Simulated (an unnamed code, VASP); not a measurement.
**CdPd: VASP beside the unnamed code**

Wanted: the spread between two codes on one cell, functional and k mesh. The cell is taken from a series of runs on this material, whose earlier steps may have relaxed, scaled, displaced or heated it; both programs get it as it stands.

Calculated with the unnamed code; plane waves, with VASP 6.6.1 beside it; PBEsol.

## Step 1: Starting point

The structure is tetragonal, space group P4/mmm (No. 123). Conventional cell: a = 3.028 Å, b = 3.028 Å, c = 3.631 Å, α = 90.00°, β = 90.00°, γ = 90.00°. Nearest to Cd lie 8 Pd at 2.81 Å and 4 Cd at 3.03 Å. Nearest to Pd lie 8 Cd at 2.81 Å and 4 Pd at 3.03 Å. Farther neighbours are not listed.

As a file:

```xyz
2
Lattice="3.0276 0.0000 0.0000 0.0000 3.0276 0.0000 0.0000 0.0000 3.6310" Properties=species:S:1:pos:R:3 pbc="T T T"
Cd    0.0000    0.0000    0.0000
Pd    1.5138    1.5138    1.8155
```

## Step 2: VASP: single point, PBEsol

With cell and atoms fixed, the geometry can't cause a difference; cores, projectors, grids and the points listed under the comparison can.

Lines of VASP's logs that name or quote its potential files are left out.

Input file INCAR:

```
ALGO = Fast ; EDIFF = 1E-6
ENCUT = 520 ; GGA = PS
ISIF = 2 ; ISMEAR = 0
LASPH = True ; LCHARG = False
LREAL = False ; LWAVE = False
NBANDS = 18 ; NELM = 60
PREC = Accurate ; SIGMA = 0.1
```

Input file POSCAR:

```
CdPd
1.0
    3.0276000000      0.0000000000      0.0000000000
    0.0000000000      3.0276000000      0.0000000000
    0.0000000000      0.0000000000      3.6310000000
Cd Pd
1 1
Direct
    0.0000000000      0.0000000000      0.0000000000
    0.5000000000      0.5000000000      0.5000000000
```

Input file KPOINTS:

```
k-points
0
Gamma
  6 6 6
```

The projector-augmented-wave data sets are Cd and Pd (PBE family, release 64).

The run is started by

```sh
$ mpirun -np 1 vasp_std > vasp.out
```

Numbers of over 12 decimals in the logs are rounded to 6 here.

The program printed:

```text
[banner, memory and clock lines left out]
POSCAR found type information on POSCAR CdPd
 POSCAR found :  2 types and       2 ions
|                                                                             |
|                                                                             |
|     You enforced a specific xc type in the INCAR file but a different       |
|     [... a line on the potential file left out ...]
|     I HOPE YOU KNOW WHAT YOU ARE DOING!                                     |
|                                                                             |

 LDA part: xc-table for (Slater+PW92), standard interpolation
 POSCAR, INCAR and KPOINTS ok, starting setup
 FFT: planning ... GRIDC
 FFT: planning ... GRID_SOFT
 FFT: planning ... GRID
 WAVECAR not read
 entering main loop
N       E                     dE             d eps       ncg     rms          rms(c)
DAV:   1     0.145603375494E+03    0.14560E+03   -0.12097E+04  1472   0.123E+03
DAV:   2    -0.511677816567E+01   -0.15072E+03   -0.14339E+03  1482   0.301E+02
DAV:   3    -0.828447597744E+01   -0.31677E+01   -0.31591E+01  1608   0.502E+01
DAV:   4    -0.829831626296E+01   -0.13840E-01   -0.13838E-01  1572   0.294E+00
DAV:   5    -0.829847610984E+01   -0.15985E-03   -0.15984E-03  1594   0.357E-01    0.778E+00
RMM:   6    -0.800886019220E+01    0.28962E+00   -0.50217E-01  1452   0.632E+00    0.515E+00
RMM:   7    -0.797213656783E+01    0.36724E-01   -0.37428E-02  1463   0.142E+00    0.247E+00
RMM:   8    -0.796719109425E+01    0.49455E-02   -0.13307E-02  1526   0.129E+00    0.275E-01
RMM:   9    -0.796659184820E+01    0.59925E-03   -0.16705E-03  1528   0.330E-01    0.694E-02
RMM:  10    -0.796658974934E+01    0.20989E-05   -0.86099E-05  1627   0.772E-02    0.264E-02
RMM:  11    -0.796659138867E+01   -0.16393E-05   -0.27539E-05  1604   0.381E-02    0.797E-03
RMM:  12    -0.796659172006E+01   -0.33139E-06   -0.79656E-06  1441   0.189E-02
   1 F= -.79665917E+01 E0= -.79652647E+01  d E =-.265410E-02
```

Parts of OUTCAR (step 2):

```text
 ion  position               nearest neighbor table
   1  0.000  0.000  0.000-   2 2.81   2 2.81   2 2.81   2 2.81   2 2.81   2 2.81   2 2.81   2 2.81

   2  0.500  0.500  0.500-   1 2.81   1 2.81   1 2.81   1 2.81   1 2.81   1 2.81   1 2.81   1 2.81

----------------------------------------------------------------------------------------

  volume of cell :      33.2831

  direct lattice vectors                    reciprocal lattice vectors
     3.027600000  0.000000000  0.000000000     0.330294623  0.000000000  0.000000000
     0.000000000  3.027600000  0.000000000     0.000000000  0.330294623  0.000000000
     0.000000000  0.000000000  3.631000000     0.000000000  0.000000000  0.275406224

 Following reciprocal coordinates:
            Coordinates               Weight
  0.000000  0.000000  0.000000      1.000000
  0.166667  0.000000  0.000000      4.000000
  0.333333  0.000000  0.000000      4.000000
  0.500000  0.000000  0.000000      2.000000
  0.166667  0.166667  0.000000      4.000000
  0.333333  0.166667  0.000000      8.000000
  0.500000  0.166667  0.000000      4.000000
  0.333333  0.333333  0.000000      4.000000
  0.500000  0.333333  0.000000      4.000000
  0.500000  0.500000  0.000000      1.000000
  0.000000  0.000000  0.166667      2.000000
  0.166667  0.000000  0.166667      8.000000
  0.333333  0.000000  0.166667      8.000000
  0.500000  0.000000  0.166667      4.000000
  0.166667  0.166667  0.166667      8.000000
  0.333333  0.166667  0.166667     16.000000
  0.500000  0.166667  0.166667      8.000000
  0.333333  0.333333  0.166667      8.000000
  0.500000  0.333333  0.166667      8.000000
  0.500000  0.500000  0.166667      2.000000
  0.000000  0.000000  0.333333      2.000000
  0.166667  0.000000  0.333333      8.000000
  0.333333  0.000000  0.333333      8.000000
  0.500000  0.000000  0.333333      4.000000
 [... further k-points ...]
   k-points           NKPTS =     40   k-points in BZ     NKDIM =     40   number of bands    NBANDS=     18
[...]
13      10.8369      0.00000
     14      16.6941      0.00000
     15      18.1662      0.00000
     16      18.9417      0.00000
     17      20.8652      0.00000
     18      22.4908      0.00000

 k-point    14 :       0.5000    0.0000    0.1667
  band No.  band energies     occupation
      1      -2.7622      2.00000
      2      -2.6168      2.00000
      3      -2.2151      2.00000
      4      -2.0544      2.00000
      5      -1.9577      2.00000
      6       1.7511      2.00000
      7       2.0564      2.00000
      8       2.8694      2.00000
      9       3.7635      2.00000
     10       3.8714      2.00000
     11       4.3256      2.00000
     12       6.3588      0.10215
     13      13.2444      0.00000
     14      13.6553      0.00000
     15      20.1501      0.00000
     16      20.9111      0.00000
     17      21.2099      0.00000
     18      21.3924      0.00000

 k-point    15 :       0.1667    0.1667    0.1667
  band No.  band energies     occupation
      1      -2.7500      2.00000
      2      -2.5808      2.00000
      3      -2.2203      2.00000
      4      -2.2147      2.00000
      5      -2.0790      2.00000
      6      -0.9851      2.00000
      7       2.9997      2.00000
      8       3.1286      2.00000
      9       3.6970      2.00000
     10       4.1385      2.00000
     11       4.2378      2.00000
     12       9.3734      0.00000
     13      12.6476      0.00000
     14      12.9770      0.00000
     15      18.3121      0.00000
     16      20.7238      0.00000
     17      20.8830      0.00000
     18      24.0110      0.00000

 k-point    16 :       0.3333    0.1667    0.1667
  band No.  band energies     occupation
      1      -2.5645      2.00000
      2      -2.5205      2.00000
      3      -2.3312      2.00000
      4      -2.2029      2.00000
      5      -2.1658      2.00000
      6       0.3889      2.00000
      7       3.0162      2.00000
      8       3.3384      2.00000
      9       3.3637      2.00000
     10       4.1359      2.00000
     11       4.2729      2.00000
     12       8.7917      0.00000
     13      11.2038      0.00000
     14      14.6064      0.00000
     15      17.0459      0.00000
     16      18.9674      0.00000
     17      20.2936      0.00000
     18      21.7939      0.00000

 [... further k-points ...]

------------------------ aborting loop because EDIFF is reached ----------------------------------------

  FORCE on cell =-STRESS in cart. coord.  units (eV):
  Direction    XX          YY          ZZ          XY          YZ          ZX
  --------------------------------------------------------------------------------------
  augment   106.89035   106.89035   107.03231     0.00000     0.00000     0.00000
  -------------------------------------------------------------------------------------
  Total       -0.2435866     -0.2435866      0.2914357      0.0000000     -0.0000000      0.0000000
  in kB      -11.7257550    -11.7257550     14.0291082      0.0000000     -0.0000000      0.0000000
  external PRESSURE =      -3.1408006 kB  Pullay stress =       0.0000000 kB

 VOLUME and BASIS-vectors are now :
 -----------------------------------------------------------------------------
  energy-cutoff  :      520.00
  volume of cell :       33.28
      direct lattice vectors                 reciprocal lattice vectors
     3.027600000  0.000000000  0.000000000     0.330294623  0.000000000  0.000000000
     0.000000000  3.027600000  0.000000000     0.000000000  0.330294623  0.000000000
     0.000000000  0.000000000  3.631000000     0.000000000  0.000000000  0.275406224

 POSITION                                       TOTAL-FORCE (eV/Angst)
 -----------------------------------------------------------------------------------
      0.00000      0.00000      0.00000         0.000000      0.000000      0.000000
      1.51380      1.51380      1.81550         0.000000      0.000000      0.000000
 -----------------------------------------------------------------------------------
    total drift:                                0.000000      0.000000     -0.000000

  FREE ENERGIE OF THE ION-ELECTRON SYSTEM (eV)
  ---------------------------------------------------
  free  energy   TOTEN  =        -7.9665917201 eV

  energy  without entropy=       -7.9639376157  energy(sigma->0) =       -7.96526467

[... 8 further parts left out ...]
```

The run ends at a pressure of -0.31 GPa.

## Step 3: unnamed code: single point, PBEsol

The unnamed code runs on its default PAW (the set named soft_2) files.

The same cell, functional, mesh and smearing now go to the unnamed code, which takes its cutoff from its data sets.

Input file input.yaml:

```yaml
crystal:
  lattice:
    - [3.0276, 0.0, 0.0]
    - [0.0, 3.0276, 0.0]
    - [0.0, 0.0, 3.631]
  atoms:
    - { symbol: Cd, position: [0.0, 0.0, 0.0] }
    - { symbol: Pd, position: [0.5, 0.5, 0.5] }
kpoints:
  mp_grid: { grid: [6, 6, 6] }
hamiltonian:
  xc: pbesol
scf:
  occupations: { method: gaussian, width: 0.1 }
output:
  forces: true
  stress: true
  eigenvalues: true
```

The run is started by

```sh
$ dft run input.yaml --threads 4 --pin off --max-ram 8192MiB --backend cpu --events-out ev --progress --plain --runs-dir out
```

The program printed:

```text
Engine: dft, aarch64-unknown-linux-gnu
Pseudopotentials: kind: paw
Pseudopotential: Cd, paw, valence charge 20, recommended cutoff 420 eV (normal), Cd.paw
Pseudopotential: Pd, paw, valence charge 18, recommended cutoff 420 eV (normal), Pd.paw
Functional definition: PBEsol
  exchange = pbesol_x
  correlation = pbesol_c
Crystal: 2 atoms, lattice volume = 33.283 Å³
Basis set: ecut = 420 eV, 621 PW (Γ), exchange–correlation on 48×48×50 points (8 copies of the dense FFT grid, shifted against one another)
Bands: 23, of which v1, the nominal top of the filled ones, is band 19 counted from 1 (18 counted from 0)
Symmetry: 16 space group operations
Space group: P4/mmm (ITA 123), of the structure as read, at distance tolerance 3.2e-5 Å
k-points: 40 of 216
Non-local potential: Cd, projectors of the file, l = 0: 3, l = 1: 2, l = 2: 2, l = 3: 1
Non-local potential: Pd, projectors of the file, l = 0: 2, l = 1: 2, l = 2: 2, l = 3: 1
PAW form: soft (Blöchl's): semilocal exchange-correlation on the pseudo side does not see the compensation charge
PAW frozen core: Cd, regenerated for the run's functional, and the local potential with it (the file was generated under x = pbe(κ = 0.804, μ = 0.219515), c = pbe(β = 0.066725))
PAW frozen core: Pd, regenerated for the run's functional, and the local potential with it (the file was generated under x = pbe(κ = 0.804, μ = 0.219515), c = pbe(β = 0.066725))
PAW one-centre angular grid: Cd, 590 points (default); XC on 64 Gauss nodes
PAW one-centre angular grid: Pd, 590 points (default); XC on 64 Gauss nodes
Initial density: superposition of atomic densities (neutral atoms: chi_scale 0, normalization atom), corrected by the library's trained network
Initial wavefunctions: pseudopotential atomic-orbital guess
Functional: x = pbesol(κ = 0.804, μ = 0.123457), c = pbesol(β = 0.046)
SCF iter   1: F=—  HF=-15091.566120 eV  |F-HF|=—  |Δ(HF+E_count)|=         —  Δρ=1.41e-2  dr2=7.36e-2  ethr=1.77e-3  ⟨swp⟩=5.4  Hψ=3693  notcnv=0
preconditioner: auto → none  [insulator: Δε(μ)=0.197 eV  Ē_g=11.903 eV  σ=0.100 eV  W_gap=0.62  n_scr=14 (ndim 8)  ℏωp=30.2 eV  f_vac=0.000  D(μ)=0.42/eV (n_scr^D=0)  ε∞_Penn≈7.4]
SCF iter   2: F=—  HF=-15091.550471 eV  |F-HF|=—  |Δ(HF+E_count)|=   1.56e-2  Δρ=2.60e-3  dr2=2.40e-3  ethr=1.94e-4  ⟨swp⟩=2.4  Hψ=1594  notcnv=0  defer=2
SCF iter   3: F=—  HF=-15091.549959 eV  |F-HF|=—  |Δ(HF+E_count)|=   5.12e-4  Δρ=8.05e-4  dr2=1.51e-4  ethr=6.31e-6  ⟨swp⟩=2.3  Hψ=1206  notcnv=0  defer=2
SCF iter   4: F=—  HF=-15091.549925 eV  |F-HF|=—  |Δ(HF+E_count)|=   3.43e-5  Δρ=1.84e-4  dr2=9.89e-6  ethr=3.98e-7  ⟨swp⟩=2.8  Hψ=1717  notcnv=0  defer=2
SCF iter   5: F=—  HF=-15091.549908 eV  |F-HF|=—  |Δ(HF+E_count)|=   1.64e-5  Δρ=2.45e-5  dr2=8.95e-8  ethr=2.60e-8  ⟨swp⟩=2.1  Hψ=1313  notcnv=0  defer=2
SCF iter   6: F=-15091.549908 eV  HF=-15091.549908 eV  |F-HF|=7.48e-9  |Δ(HF+E_count)|=   1.07e-7  Δρ=5.89e-6  dr2=3.39e-9  ethr=2.35e-10  ⟨swp⟩=2.7  Hψ=3353  notcnv=0
SCF 1 converged in 6 iterations: F = -15091.549908 eV  dr2 = 3.39e-9
  greatest PAW one-centre occupation: 1.000 electrons in one spin orbital (limit 2), on the Cd atom at site 0 (counted from 0), in its partial waves of l = 0
SCF converged after 6 iterations
Free energy (F): -15091.549908 eV
Harris-Foulkes:  -15091.549908 eV  (|F-HF|=7.48e-9)
Internal energy: -15091.547240 eV  (E = F + TS)
E sigma→0 (E₀):  -15091.548574 eV
Entropy (-TS):   -0.002668 eV (-1.334 meV/atom)
Fermi energy:    18.292848 eV
--- Per-component energies (eV) ---
  E_band       = -480.641509
  E_kinetic    = 1020.420151
  E_local      = -4418.521527  (includes V_loc(G=0)·N_el)
  E_nonlocal   = 255.295795
  E_hartree    = 1982.088445
  E_xc         = -344.360282
  E_vxc        = -433.857089  (∫ρ·V_xc dr)
  E_paw        = -7698.098861  (= ΣΔE_a)
  E_vpaw       = -868.157426  (= ΣTr[D̂ρ^β])
  E_aug_tail   = 0.000214  (compensation charges beyond the density's cutoff)
  E_ewald      = -5889.015659
  E_core_change = 0.644484  (= ΣΔE_core)
  E_smearing   = -0.002668  (= −TS)
  E_closure    = -0.000000  (closes the sum)
  Σ components = -15091.549908   (vs F -15091.549908, Δ=0.00e0)
--- Forces (eV/Å), atoms counted from 1 ---
  atom   1  Cd    -0.00000000    -0.00000000     0.00000000
  atom   2  Pd     0.00000000     0.00000000     0.00000000
  max |Σ_I F_I| component: 3.47e-29 eV/Å
--- Stress (GPa, compression-positive) ---
       -1.962827       0.000000       0.000000
        0.000000      -1.962827       0.000000
        0.000000       0.000000       0.466315
  P = ⅓ Tr σ = -1.1531 GPa (-11.531 kbar)
--- Band table (eV; the first three rows and the last of 40) ---
  k-point 0: bands = [... 15 lower, 15.1246, 16.5388, 16.5388, 16.7975, 21.3484, 26.3596, 26.3596, 27.5392]
  k-point 1: bands = [... 15 lower, 15.0297, 16.3524, 16.3524, 16.7703, 19.6089, 27.0621, 27.0621, 29.8400]
  k-point 2: bands = [... 15 lower, 14.5081, 16.0111, 16.0111, 16.7160, 17.3186, 28.9213, 28.9213, 32.1015]
  k-point 39: bands = [... 15 lower, 14.1725, 16.6422, 17.3995, 22.1387, 23.8526, 23.8526, 23.9551, 23.9551]
```

It took 0.53 s on 4 threads of Arm Neoverse V2, shared host; peak memory 0.31 GiB.

In the SCF lines HF is the Harris–Foulkes energy and dr2 the Hartree energy of the density residual, in eV; the loop may stop once dr2 is under the threshold and the program's other checks hold. Hψ counts applications of the Hamiltonian.

The run ends at a pressure of -1.15 GPa.

## Step 4: Differences

Known differences besides the potentials themselves: the data sets hold 38 valence electrons in the unnamed code (on its default PAW (the set named soft_2) files) and 22 in VASP; the cutoff is 420 eV in the unnamed code and 520 eV in VASP; the unnamed code makes its cores anew for this functional, VASP keeps those of its PBE data sets. Total energies have different zeros and are not compared.

Compared:

```
      quantity  unnamed  VASP  difference
pressure (GPa)   -1.15  -0.31       -0.84
```

## Step 5: Results

```json
{"difference in pressure (single point, PBEsol)": "-0.84 GPa"}
```

What this shows: The difference in pressure is -0.84 GPa (single point, PBEsol), within the 1 GPa picked in this series as the mark of a large difference. The data sets hold unlike numbers of valence electrons (38 in the unnamed code and 22 in VASP), so part of the differences may come from the potentials. How closely two codes agree says nothing of how well the functional describes the real material.

[Lines on the potential files, build, host, timing and source positions are cut from VASP's logs without a mark.]

[Logs are printed without paths, hosts, clocks, repeated set-up lines and the standing remarks that a program may print on its own settings, such as how far it seeks lower states.]

[Hosts, paths, dates, database ids (printed as entryN), source tags and the programs' standing remarks are cut or masked in the printed files.]

[VASP runs that did not converge can be left out without a line of their own.]
